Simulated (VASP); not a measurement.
# LaGa2: single point with r2SCAN

The system is LaGa2.

```
La Ga
1.0
     4.17091    0.00000    0.00000
    -2.08546    3.61212    0.00000
     0.00000    0.00000    4.26360
La Ga
1 2
Direct
  0.00000 0.00000 0.00000
  0.33333 0.66667 0.50000
  0.66667 0.33333 0.50000
```

| Quantity | Value |
| --- | --- |
| Program | VASP 6.6.1 |
| Task | single point |
| Functional | r2SCAN |
| Potentials or basis | VASP PAW PBE potentials, release 64 (La, Ga_d) |
| Cutoff | 520 eV |
| k mesh | 8 × 8 × 7 |
| Occupations | fermi-dirac, width 0.1 eV |
| Spin | no spin polarisation |
| Dipole correction | no |
| Further INCAR settings | ALGO = Normal; EDIFF = 1e-06; NBANDS = 26 |

- Pressure: 9.8 GPa
- Band gap on the k mesh: zero (an odd number of electrons rules out a gap without spin polarisation)

Levels at points of the mesh, in eV from the Fermi level:
```tsv
k point	band 15	band 16	band 17	band 18	band 19	band 20	band 21	band 22	band 23	band 24
(0.00, 0.00, 0.00)	-9.84	-0.79	-0.79	-0.19	-0.02	0.93	2.54	2.54	2.94	2.94
(0.50, 0.00, 0.00)	-6.90	-6.45	-1.03	-1.03	-0.68	1.98	2.67	2.89	3.14	3.17
```

Run time: 3.8 min on 1 thread of Intel Xeon 8259CL (shared host), peak memory 0.24 GiB.

Caveat: the cell stands under pressure; the PAW data sets were made with another functional, which shifts forces and pressure a little; spin-orbit coupling is left out, which moves the levels of the heavy elements.
